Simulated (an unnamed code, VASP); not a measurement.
# Cross-check of Cu3AsSe4 between VASP and the unnamed code, part 2 of 2

Wanted: the spread between two codes on one cell, functional and k mesh. The cell is taken from a series of runs on this material, whose earlier steps may have relaxed, scaled, displaced or heated it; both programs get it as it stands.

VASP 6.6.1 and the unnamed code.

So far: Starting point; the unnamed code: relaxation of cell and atoms, BLYP with D3(BJ).

**3. VASP: relaxation of cell and atoms, BLYP with D3(BJ)**

Level of this step: BLYP with D3(BJ), no spin polarisation; plane waves and PAW (Cu, As, Se) (VASP).

The same cell, functional (in two slightly different forms), mesh and smearing now go to VASP, with its own data sets.

Lines of VASP's logs that name or quote its potential files are left out.

INCAR reads:

```
SYSTEM = Cu3AsSe4
PREC = Accurate
ENCUT = 600
EDIFF = 1E-07
NELM = 120
ISMEAR = 0
SIGMA = 0.1
LREAL = .FALSE.
ALGO = Normal
GGA = B5
ALDAX = 1
AGGAX = 1
AGGAC = 1
ALDAC = 0
IVDW = 12
VDW_S6 = 1
VDW_S8 = 2.6996
VDW_A1 = 0.4298
VDW_A2 = 4.2359
NBANDS = 39
LASPH = .TRUE.
LORBIT = 11
LWAVE = .FALSE.
LCHARG = .FALSE.
ISIF = 3
IBRION = 2
NSW = 80
EDIFFG = -0.005
GGA_COMPAT = .FALSE.
NELMIN = 4
KPAR = 2
```

POSCAR reads:

```
Cu3AsSe4
1.0
   -2.7797400000      2.7797400000      5.5250850000
    2.7797400000     -2.7797400000      5.5250850000
    2.7797400000      2.7797400000     -5.5250850000
Cu As Se
3 1 4
Direct
    0.2499999548      0.7499999548      0.5000000000
    0.7499999548      0.2499999548      0.5000000000
    0.5000000000      0.5000000000      0.0000000000
    0.0000000000      0.0000000000      0.0000000000
    0.8750879823      0.3826027139      0.0000000000
    0.1249119272      0.1249119272      0.5075147316
    0.3826027139      0.8750879823      0.0000000000
    0.6173971956      0.6173971956      0.4924852684
```

KPOINTS reads:

```
Automatic mesh
0
Gamma
8 8 8
0 0 0
```

PAW data sets: Cu, As and Se (PBE family, release 64).

The run is started by

```console
$ mpirun -np 2 vasp_std
```

Numbers of over 12 decimals in the logs are rounded to 6 here.

Output:

```text
[banner, memory and clock lines left out]
running    2 mpi-ranks, on    1 nodes
 distrk:  each k-point on    1 cores,    2 groups
 distr:  one band on    1 cores,    1 groups

 POSCAR found type information on POSCAR CuAsSe
 POSCAR found :  3 types and       8 ions
|                                                                             |
|               ----> ADVICE to this user running VASP <----                  |
|                                                                             |
|     You enforced a specific xc type in the INCAR file but a different       |
|     [... a line on the potential file left out ...]
|     I HOPE YOU KNOW WHAT YOU ARE DOING!                                     |
|                                                                             |

 LDA part: xc-table for (Slater(with rela. corr.)+VWN5), standard interpolation
 POSCAR, INCAR and KPOINTS ok, starting setup
 FFT: planning ... GRIDC
 FFT: planning ... GRID_SOFT
 FFT: planning ... GRID
 WAVECAR not read
 entering main loop
       N       E                     dE             d eps       ncg     rms          rms(c)
DAV:   1     0.574969414380E+03    0.57497E+03   -0.28495E+04  4602   0.198E+03
DAV:   2     0.520622705950E+02   -0.52291E+03   -0.50416E+03  4644   0.416E+02
DAV:   3    -0.242554330651E+02   -0.76318E+02   -0.73511E+02  6510   0.179E+02
DAV:   4    -0.290750563829E+02   -0.48196E+01   -0.47674E+01  6924   0.456E+01
DAV:   5    -0.291601359779E+02   -0.85080E-01   -0.85014E-01  6714   0.620E+00    0.156E+01
DAV:   6    -0.302646081060E+02   -0.11045E+01   -0.56849E+01  6575   0.146E+02    0.123E+01
DAV:   7    -0.262632381811E+02    0.40014E+01   -0.13809E+01  5894   0.100E+02    0.422E+00
DAV:   8    -0.264880075046E+02   -0.22477E+00   -0.51259E+00  7452   0.297E+01    0.343E+00
DAV:   9    -0.263588082494E+02    0.12920E+00   -0.90332E-01  6928   0.208E+01    0.723E-01
DAV:  10    -0.263602880453E+02   -0.14798E-02   -0.10895E-01  6844   0.100E+01    0.443E-01
DAV:  11    -0.263598410379E+02    0.44701E-03   -0.19409E-02  7194   0.454E+00    0.282E-01
DAV:  12    -0.263589956204E+02    0.84542E-03   -0.63101E-03  7420   0.187E+00    0.775E-02
DAV:  13    -0.263591026052E+02   -0.10698E-03   -0.13281E-03  7280   0.604E-01    0.451E-02
DAV:  14    -0.263590712025E+02    0.31403E-04   -0.17712E-04  7252   0.285E-01    0.783E-03
DAV:  15    -0.263590768375E+02   -0.56350E-05   -0.40275E-05  7131   0.656E-02    0.330E-03
DAV:  16    -0.263590772058E+02   -0.36826E-06   -0.30147E-06  6876   0.425E-02    0.287E-03
DAV:  17    -0.263590770941E+02    0.11171E-06   -0.80391E-07  5081   0.329E-02    0.938E-04
DAV:  18    -0.263590770679E+02    0.26166E-07   -0.26196E-07  3921   0.971E-03
   1 F= -.33056927E+02 E0= -.33051373E+02  d E =-.330569E+02
[...]
2 F= -.33064946E+02 E0= -.33059101E+02  d E =-.801927E-02
[...]
3 F= -.33066899E+02 E0= -.33060880E+02  d E =-.997168E-02
[...]
4 F= -.33070157E+02 E0= -.33064186E+02  d E =-.325780E-02
[...]
5 F= -.33070157E+02 E0= -.33064186E+02  d E =-.325868E-02
[...]
6 F= -.33070157E+02 E0= -.33064184E+02  d E =-.325849E-02
[...]
7 F= -.33070195E+02 E0= -.33064230E+02  d E =-.373686E-04
 trial-energy change:   -0.000037  1 .order   -0.000041   -0.000070   -0.000012
 step:   1.6844(harm=  1.4064)  dis= 0.00143  next Energy=   -33.070197 (dE=-0.397E-04)
 bond charge predicted
       N       E                     dE             d eps       ncg     rms          rms(c)
DAV:   1    -0.264005246306E+02    0.14664E-02   -0.12197E-03  6666   0.428E-01    0.468E-02
DAV:   2    -0.264005270694E+02   -0.24388E-05   -0.47383E-04  6062   0.483E-01    0.340E-02
DAV:   3    -0.264005003943E+02    0.26675E-04   -0.13168E-04  5918   0.291E-01    0.925E-03
DAV:   4    -0.264005002113E+02    0.18304E-06   -0.12571E-05  7204   0.451E-02    0.584E-03
DAV:   5    -0.264004998860E+02    0.32526E-06   -0.20598E-06  5995   0.564E-02    0.350E-03
DAV:   6    -0.264004998058E+02    0.80206E-07   -0.84422E-07  6080   0.253E-02
   8 F= -.33070193E+02 E0= -.33064232E+02  d E =-.353662E-04
 curvature:   0.27 expect dE= 0.703E-05 dE for cont linesearch  0.140E-05
 trial: gam= 0.00000 g(F)=  0.427E-05 g(S)=  0.216E-04 ort =-0.195E-04 (trialstep = 0.127E+01)
 search vector abs. value=  0.259E-04
 reached required accuracy - stopping structural energy minimisation
```

Parts of OUTCAR (step 3):

```text
ion  position               nearest neighbor table
   1  0.250  0.750  0.500-   8 2.38   6 2.38   7 2.38   5 2.38
   2  0.750  0.250  0.500-   8 2.38   6 2.38   5 2.38   7 2.38
   3  0.500  0.500  0.000-   5 2.40   7 2.40   6 2.40   8 2.40
   4  0.000  0.000  0.000-   5 2.45   7 2.45   6 2.45   8 2.45
   5  0.875  0.383  0.000-   1 2.38   2 2.38   3 2.40   4 2.45
   6  0.125  0.125  0.508-   1 2.38   2 2.38   3 2.40   4 2.45
   7  0.383  0.875  0.000-   2 2.38   1 2.38   3 2.40   4 2.45
   8  0.617  0.617  0.492-   1 2.38   2 2.38   3 2.40   4 2.45

  LATTYP: Found a body centered tetragonal cell.
 ALAT       =     5.5594800000
 C/A-ratio  =     1.9876265406

 Subroutine GETGRP returns: Found  8 space group operations
 (whereof  8 operations were pure point group operations)

The static configuration has the point symmetry D_2d.

 Found     59 irreducible k-points:

   k-points           NKPTS =     59   k-points in BZ     NKDIM =     59   number of bands    NBANDS=     39

   dimension x,y,z NGX =    54 NGY =   54 NGZ =   54
   dimension x,y,z NGXF=   108 NGYF=  108 NGZF=  108

   ENCUT  =  600.0 eV  44.10 Ry    6.64 a.u.  13.54 13.54 13.54*2*pi/ulx,y,z

   NELECT =      62.0000    total number of electrons

 k-points in reciprocal lattice and weights: Automatic mesh
   0.00000000  0.00000000  0.00000000       0.002
   0.12500000 -0.00000000  0.00000000       0.016
   0.25000000 -0.00000000  0.00000000       0.016
   0.37500000 -0.00000000  0.00000000       0.016
   0.50000000 -0.00000000  0.00000000       0.008
   0.12500000  0.12500000  0.00000000       0.016
   0.25000000  0.12500000  0.00000000       0.031
   0.37500000  0.12500000  0.00000000       0.031
   0.50000000  0.12500000  0.00000000       0.031
[...]
-0.37500000 -0.37500000  0.37500000       0.004
   0.50000000  0.50000000  0.50000000       0.002

 Edisp (eV)   -6.66820

 average (electrostatic) potential at core
       1 -66.6572       2 -66.6572       3 -66.6601       4 -52.0441       5 -54.5413
       6 -54.5413       7 -54.5413       8 -54.5413

 E-fermi :   4.3866

 k-point     1 :       0.0000    0.0000    0.0000
  band No.  band energies     occupation
    ...
     25       2.3602      2.00000
     26       2.4759      2.00000
     27       2.4759      2.00000
     28       2.7262      2.00000
     29       3.8561      2.00000
     30       4.6435      0.00028
     31       4.6435      0.00028
     32       4.6558      0.00014
     33       5.5547      0.00000
     34       6.6759      0.00000
    ...

 k-point     2 :       0.1250   -0.0000    0.0000
  band No.  band energies     occupation
    ...
     25       2.3950      2.00000
     26       2.4425      2.00000
     27       2.4825      2.00000
     28       2.8600      2.00000
     29       3.6039      2.00000
     30       4.4364      0.48128
     31       4.5336      0.03767
     32       4.7485      0.00000
     33       5.7621      0.00000
     34       6.5987      0.00000
    ...

 k-point     3 :       0.2500   -0.0000    0.0000
  band No.  band energies     occupation
    ...
     27       2.6869      2.00000
     28       3.0753      2.00000
     29       3.2211      2.00000
     30       3.9647      2.00000
     31       4.2783      1.87465
     32       4.8942      0.00000
     33       6.1859      0.00000
     34       6.4677      0.00000
     35       6.7163      0.00000
     36       8.3162      0.00000
    ...

 Edisp (eV)   -6.66969

  Total       0.03441     0.03441     0.03493     0.00000     0.00000     0.00000
  in kB       0.32161     0.32161     0.32650     0.00000     0.00000     0.00000
  external pressure =        0.32 kB  Pullay stress =        0.00 kB

  energy-cutoff  :      600.00
  volume of cell :      171.41
      direct lattice vectors                 reciprocal lattice vectors
    -2.784503821  2.784503821  5.526831115     0.000000000  0.179565205  0.090467754
     2.784503821 -2.784503821  5.526831115     0.179565205  0.000000000  0.090467754
     2.784503821  2.784503821 -5.526831115     0.179565205  0.179565205  0.000000000

 POSITION                                       TOTAL-FORCE (eV/Angst)
 -----------------------------------------------------------------------------------
      2.78450      0.00000      2.76342        -0.000000     -0.000000     -0.000000
      0.00000      2.78450      2.76342        -0.000000     -0.000000     -0.000000
      0.00000      0.00000      5.52683         0.000000      0.000000     -0.000000
      0.00000     -0.00000      0.00000        -0.000000     -0.000000     -0.000000
     -1.35252      1.35252      6.96184         0.003312     -0.003312      0.000448
      1.43198      1.43198     -1.43501         0.003312      0.003312     -0.000448
      1.35252     -1.35252      6.96184        -0.003312      0.003312      0.000448
      1.35252      1.35252      4.09183        -0.003312     -0.003312     -0.000448
 -----------------------------------------------------------------------------------
    total drift:                                0.000005      0.000005      0.000946

  FREE ENERGIE OF THE ION-ELECTRON SYSTEM (eV)
  ---------------------------------------------------
  free  energy   TOTEN  =       -33.0701926519 eV

  energy  without entropy=      -33.0582717133  energy(sigma->0) =      -33.06423218

 reached required accuracy - stopping structural energy minimisation

 total charge
# of ion       s       p       d       tot
------------------------------------------
    1        0.409   0.384   9.241  10.033
    2        0.409   0.384   9.241  10.033
    3        0.403   0.365   9.243  10.012
    4        1.320   1.284   0.069   2.673
    5        1.474   2.339   0.059   3.871
    6        1.474   2.339   0.059   3.871
    7        1.474   2.339   0.059   3.871
    8        1.474   2.339   0.059   3.871
--------------------------------------------------
tot          8.435  11.771  28.029  48.235

[... 3 further parts left out ...]
```

CONTCAR:

```
Cu3AsSe4
   1.00000000000000
    -2.7845038207240460    2.7845038207240460    5.5268311151943248
     2.7845038207240460   -2.7845038207240460    5.5268311151943248
     2.7845038207240460    2.7845038207240460   -5.5268311151943248
  Cu              As              Se
     3     1     4
Direct
     0.2499999548000034    0.7499999548000034    0.5000000000000000
     0.7499999548000034    0.2499999548000034    0.5000000000000000
     0.5000000000000000    0.5000000000000000    0.0000000000000000
     0.0000000000000000    0.0000000000000000    0.0000000000000000
     0.8726877029315597    0.3869555559394330    0.0000000000000000
     0.1273122065684453    0.1273122065684453    0.5142678530078735
     0.3869555559394330    0.8726877029315597    0.0000000000000000
     0.6130443535605649    0.6130443535605649    0.4857321469921265
```

The run keeps the 8 symmetry operations of its start, so it cannot find a distortion of lower symmetry.

**4. Differences**

Known differences besides the potentials themselves: the data sets hold 136 valence electrons in the unnamed code (on its default PAW (the set named soft_2) files) and 62 in VASP; the cutoff is 420 eV in the unnamed code and 600 eV in VASP; the unnamed code makes its cores anew for this functional, VASP keeps those of its PBE data sets; VASP's log shows a relativistic correction to its local exchange, the unnamed code's none; the unnamed code adds a Pulay correction to the stress that steers its cell, VASP none. Total energies have different zeros and are not compared.

Compared:

```csv
quantity,unnamed code,VASP,difference
volume (Å³),170.64,171.41,-0.45 %
"edge a after relaxation, in the typed setting (Å)",6.776,6.786,-0.15 %
```

**5. VASP: relaxation of cell and atoms, PBE with D3(BJ)**

The relaxed volume is the usual yardstick between codes: in a stiff, nearly cubic crystal its relative difference is about their pressure difference at one cell divided by the bulk modulus.

INCAR, as its differences from that of step 3:

```diff
@@ -9,12 +9,4 @@
 ALGO = Normal
-GGA = B5
-ALDAX = 1
-AGGAX = 1
-AGGAC = 1
-ALDAC = 0
+GGA = PE
 IVDW = 12
-VDW_S6 = 1
-VDW_S8 = 2.6996
-VDW_A1 = 0.4298
-VDW_A2 = 4.2359
 NBANDS = 39
```

POSCAR is that of step 3.

KPOINTS is that of step 3.

The run is started by

```console
$ mpirun -np 2 vasp_std
```

Output:

```text
[banner, memory and clock lines left out]
running    2 mpi-ranks, on    1 nodes
[...]
LDA part: xc-table for (Slater+PW92), standard interpolation
 POSCAR, INCAR and KPOINTS ok, starting setup
[...]
entering main loop
       N       E                     dE             d eps       ncg     rms          rms(c)
DAV:   1     0.563261957826E+03    0.56326E+03   -0.28422E+04  4602   0.197E+03
DAV:   2     0.451844914478E+02   -0.51808E+03   -0.49944E+03  4651   0.414E+02
DAV:   3    -0.291848077769E+02   -0.74369E+02   -0.71565E+02  6598   0.176E+02
DAV:   4    -0.337856241033E+02   -0.46008E+01   -0.45521E+01  7005   0.446E+01
[...]
DAV:  16    -0.310512895923E+02    0.35918E-07   -0.18930E-05  7276   0.995E-02    0.414E-03
DAV:  17    -0.310512895291E+02    0.63272E-07   -0.26079E-06  6845   0.497E-02    0.110E-03
DAV:  18    -0.310512896097E+02   -0.80657E-07   -0.27611E-07  3945   0.840E-03
   1 F= -.34047410E+02 E0= -.34041954E+02  d E =-.340474E+02
[... from here on, the cycles between the ionic steps are left out ...]
   2 F= -.34052267E+02 E0= -.34046710E+02  d E =-.485636E-02
   3 F= -.34053922E+02 E0= -.34048287E+02  d E =-.651138E-02
   4 F= -.34055636E+02 E0= -.34049834E+02  d E =-.171378E-02
   5 F= -.34055657E+02 E0= -.34049869E+02  d E =-.173511E-02
   6 F= -.34055656E+02 E0= -.34049871E+02  d E =-.173426E-02
   7 F= -.34055685E+02 E0= -.34049899E+02  d E =-.294317E-04
   8 F= -.34055689E+02 E0= -.34049903E+02  d E =-.333064E-04
   9 F= -.34055690E+02 E0= -.34049903E+02  d E =-.335549E-04
  10 F= -.34055686E+02 E0= -.34049892E+02  d E =0.376530E-05
 trial-energy change:    0.000004  1 .order   -0.000004   -0.000022    0.000013
 step:   0.2269(harm=  0.4413)  dis= 0.00013  next Energy=   -34.055693 (dE=-0.327E-05)
 reached required accuracy - stopping structural energy minimisation
```

Parts of OUTCAR (step 5):

```text
 Edisp (eV)   -3.00910

 Edisp (eV)   -3.00761

  Total      -0.00894    -0.00894    -0.00499     0.00000     0.00000     0.00000
  in kB      -0.08419    -0.08419    -0.04702     0.00000     0.00000     0.00000
  external pressure =       -0.07 kB  Pullay stress =        0.00 kB

 POSITION                                       TOTAL-FORCE (eV/Angst)
 -----------------------------------------------------------------------------------
      2.77849     -0.00000      2.75532        -0.000000      0.000000     -0.000000
     -0.00000      2.77849      2.75532        -0.000000      0.000000     -0.000000
      2.77849      2.77849      0.00000        -0.000000      0.000000      0.000000
      2.77849      2.77849      5.51064        -0.000000      0.000000     -0.000000
     -1.35298      1.35298      6.94009        -0.002127      0.002127      0.003170
      1.42551      1.42551     -1.42945        -0.002127     -0.002127     -0.003170
      1.35298     -1.35298      6.94009         0.002127     -0.002127      0.003170
      1.35298      1.35298      4.08118         0.002127      0.002127     -0.003170
 -----------------------------------------------------------------------------------
    total drift:                                0.000004      0.000004      0.000921

  FREE ENERGIE OF THE ION-ELECTRON SYSTEM (eV)
  ---------------------------------------------------
  free  energy   TOTEN  =       -34.0556858312 eV

  energy  without entropy=      -34.0440982058  energy(sigma->0) =      -34.04989202

[... 2 parts as in an earlier step ...]

[... 2 further parts left out ...]
[key lines of the parts left out:]
E-fermi :   4.0796
```

**6. The unnamed code: relaxation of cell and atoms, PBE with D3(BJ)**

The same cell, functional, mesh and smearing now go to the unnamed code, which takes its cutoff from its data sets.

The cell is taken from a series of runs on this material, whose earlier steps may have relaxed, scaled, displaced or heated it; both programs get it as it stands.

input.yaml reads:

```yaml
crystal:
  lattice:
    - [-2.77973966, 2.77973966, 5.5250846]
    - [2.77973966, -2.77973966, 5.5250846]
    - [2.77973966, 2.77973966, -5.5250846]
  atoms:
    - { symbol: Cu, position: [0.25, 0.75, 0.5] }
    - { symbol: Cu, position: [0.75, 0.25, 0.5] }
    - { symbol: Cu, position: [0.5, 0.5, 0.0] }
    - { symbol: As, position: [0.0, 0.0, 0.0] }
    - { symbol: Se, position: [0.87508804, 0.38260277, 0.0] }
    - { symbol: Se, position: [0.12491196, 0.12491196, 0.50751473] }
    - { symbol: Se, position: [0.38260277, 0.87508804, 0.0] }
    - { symbol: Se, position: [0.61739723, 0.61739723, 0.49248527] }
kpoints:
  mp_grid: { grid: [8, 8, 8] }
hamiltonian:
  xc: pbe
  dispersion: d3bj
scf:
  occupations: { method: gaussian, width: 0.1 }
output:
  forces: true
  stress: true
  eigenvalues: true
relax:
  adjacent_minimum: "off"
  f_tol: 0.005
  max_steps: 60
  cell: { stress_tol: 0.03 }
```

The run is started by

```console
$ dft run input.yaml --threads 4 --pin off --max-ram 16384MiB --backend cpu --events-out ev --progress --plain --runs-dir out
```

Output:

```text
[...]
Crystal: 8 atoms, lattice volume = 170.768 Å³
Basis set: ecut = 420 eV, 3387 PW (Γ), exchange–correlation on 96×96×96 points (8 copies of the dense FFT grid, shifted against one another)
Bands: 82, of which v1, the nominal top of the filled ones, is band 68 counted from 1 (67 counted from 0)
Symmetry: 8 space group operations
[...]
k-points: 59 of 512 (time reversal used)
[...]
atoms:
    - { symbol: Cu, position: [0.250000, 0.750000, 0.500000] }
    - { symbol: Cu, position: [0.750000, 0.250000, 0.500000] }
    - { symbol: Cu, position: [0.5, 0.5, 1.503858329185229e-19] }
    - { symbol: As, position: [0, 0, 0] }
    - { symbol: Se, position: [0.872955, 0.386819, 0.0] }
    - { symbol: Se, position: [0.127045, 0.127045, 0.513863] }
    - { symbol: Se, position: [0.386819, 0.872955, 0.0] }
    - { symbol: Se, position: [0.613181, 0.613181, 0.486137] }
[key lines of the parts left out:]
SCF converged after 6 iterations
Free energy (F): -46612.131842 eV
Fermi energy:    9.416075 eV
P = ⅓ Tr σ = -0.0073 GPa (-0.073 kbar)
```

Run time: 2.1 min. Hardware: 4 threads of Arm Neoverse V1, shared host; peak memory 1 GiB.

**7. Side by side**

What differs besides the data sets and the points named for the pairs above, as far as they apply: the data sets hold 136 valence electrons in the unnamed code (on its default PAW (the set named soft_2) files) and 62 in VASP. Total energies have different zeros and are not compared.

The two programs side by side:

```csv
quantity,unnamed code,VASP,difference
volume (Å³),169.57,170.17,-0.35 %
"edge a after relaxation, in the typed setting (Å)",6.760,6.768,-0.12 %
```

**8. What came out**

| Item | Value |
| --- | --- |
| difference in volume (relaxation of cell and atoms, BLYP with D3(BJ)) | -0.45 % |
| difference in volume (relaxation of cell and atoms, PBE with D3(BJ)) | -0.35 % |

In words: The difference in volume is -0.45 % (relaxation of cell and atoms, BLYP with D3(BJ)), within the 1.2 % picked in this series as the mark of a large difference, as far as the stopping tolerances let one tell. The data sets hold unlike numbers of valence electrons (136 in the unnamed code and 62 in VASP), so part of the differences may come from the potentials. Such differences can come from data sets, numerical settings and the points named under the comparisons, not from the functional's error against experiment.

[Lines on the potential files, build, host, timing and source positions are cut from VASP's logs without a mark.]

[Logs are printed without paths, hosts, clocks, repeated set-up lines and the standing remarks that a program may print on its own settings, such as how far it seeks lower states.]

[Hosts, paths, dates, database ids (printed as entryN), source tags and the programs' standing remarks are cut or masked in the printed files.]

[VASP runs that did not converge can be left out without a line of their own.]
